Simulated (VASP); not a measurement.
Li7H6Br2O6 (a cell with a defect): single point with PBE

System: Li7H6Br2O6 (a cell with a defect).

```xyz
21
Lattice="5.5961 0.0000 0.0000 0.0000 7.8079 0.0000 -0.4693 0.0000 6.6744" Properties=species:S:1:pos:R:3 pbc="T T T"
Li    5.1842    5.9995    0.1473
Li    2.8441    2.8860    4.0805
Li    3.1558    0.4504    5.3352
Li    3.6697    5.6498    1.9344
Li    1.9601    7.6253    0.5418
Li    2.3651    4.8508    0.3356
Li    0.0016    2.6018    6.0665
H     4.4954    3.6835    1.0054
H     3.8078    0.2550    0.8377
H     4.7107    1.5559    4.2723
H     1.0238    6.7744    2.0882
H     0.5267    8.0322    5.2300
H     0.6624    4.0991    4.6296
Br    3.9636    5.6766    4.0375
Br    0.5928    1.5281    2.0465
O     3.8826    7.2482    0.2566
O     4.1997    4.5571    0.7383
O     4.3182    2.1318    4.9657
O     1.4100    6.1377    1.4521
O     1.3201    3.8935    5.2995
O     1.4517    0.3844    5.6327
```

* Program: VASP 6.6.1
* Task: single point
* Functional: PBE
* Potentials or basis: VASP PAW PBE potentials, release 64 (Li_sv, H, Br, O)
* Cutoff: 650 eV
* k mesh: 2 × 1 × 1
* Occupations: fermi-dirac, width 0.05 eV
* Spin: no spin polarisation
* Dipole correction: no
* Charge: -1
* Further INCAR settings: ALGO = Normal; EDIFF = 1e-06; NBANDS = 54; NELECT = 78.0

```json
{
 "Largest force": "4.043 eV/Å"
}
```

Forces in eV/Å, atoms in the order of the input:
```
Li   0.582 -0.219 -0.115
Li  -0.516  0.740  0.930
Li   0.410 -0.203  0.031
Li  -0.625  1.223 -0.339
Li   0.166 -0.365  0.573
Li  -0.419 -0.103 -1.053
Li   0.986  0.099  0.136
H    0.216 -0.359  0.176
H    0.942 -1.022 -0.536
H    0.340  0.513  0.060
H    0.099 -0.655  0.115
H    2.133  0.459  0.527
H   -0.399  0.507 -0.355
Br   0.383  0.344  1.306
Br   0.099  0.515  0.003
O    0.128  1.313  1.658
O   -0.270 -0.737 -0.441
O   -1.255 -1.322 -0.950
O   -0.064 -0.407 -0.494
O    0.470 -0.757  0.900
O   -3.406  0.434 -2.135
```

Levels at points of the mesh, in eV from the Fermi level:
```csv
k point,band 35,band 36,band 37,band 38,band 39,band 40,band 41,band 42,band 43,band 44
"(0.00, 0.00, 0.00)",-1.93,-1.84,-1.61,-1.48,-1.23,1.98,4.12,4.57,5.26,5.46
"(0.50, 0.00, 0.00)",-1.91,-1.76,-1.70,-1.44,-1.24,3.46,3.76,4.45,4.66,5.11
```

Wall time 60 s on 1 thread of Intel(R) Xeon(R) Platinum 8375C CPU @ 2.90GHz (Ice Lake) (shared host), peak memory 0.45 GiB.

Caveat: the k points lie up to 0.94 Å⁻¹ apart, too coarse for converged energies, forces and pressures; the cell carries a net charge on a neutralising background, which shifts energy and pressure; the cell is charged against a uniform background, so pressure and absolute levels hang on convention; the atoms stand as in a frame of molecular dynamics.
